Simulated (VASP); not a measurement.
SrAl2H2, 5 atoms in the cell. The structure is trigonal, space group P-3m1 (No. 164). The conventional cell has a = 4.522 Å, b = 4.522 Å, c = 4.718 Å, α = 90.00°, β = 90.00°, γ = 120.00°. H (site symmetry 3m) has 1 Al at 1.72 Å as nearest neighbours. Al (site symmetry 3m) is surrounded by 1 H at 1.72 Å. Sr (site symmetry -3m) is surrounded by 6 H at 2.65 Å. 

- Program: VASP 6.6.1
- Task: single point
- Functional: PBE
- Potentials or basis: VASP PAW PBE potentials, release 64 (H, Al, Sr_sv)
- Cutoff: 520 eV
- k mesh: 7 × 7 × 6
- Occupations: fermi-dirac, width 0.1 eV
- Spin: no spin polarisation
- Dipole correction: no
- Further INCAR settings: ALGO = Normal; EDIFF = 1e-06; NBANDS = 17

Potentials or basis: VASP PAW PBE potentials, release 64 (H, Al, Sr_sv).

The run is started by

```console
$ cat potpaw_PBE.64/H/POTCAR potpaw_PBE.64/Al/POTCAR potpaw_PBE.64/Sr_sv/POTCAR > POTCAR
$ mpirun -np 1 vasp_std > vasp.out
```

Hardware: 1 thread of Intel(R) Xeon(R) 6975P-C (Granite Rapids), with other jobs on the host.

Estimate the wall time of this run.

It took 32 s on 1 thread of Intel(R) Xeon(R) 6975P-C (Granite Rapids) (shared host), peak memory 0.24 GiB. Counts: scf iterations 18, k points 40.
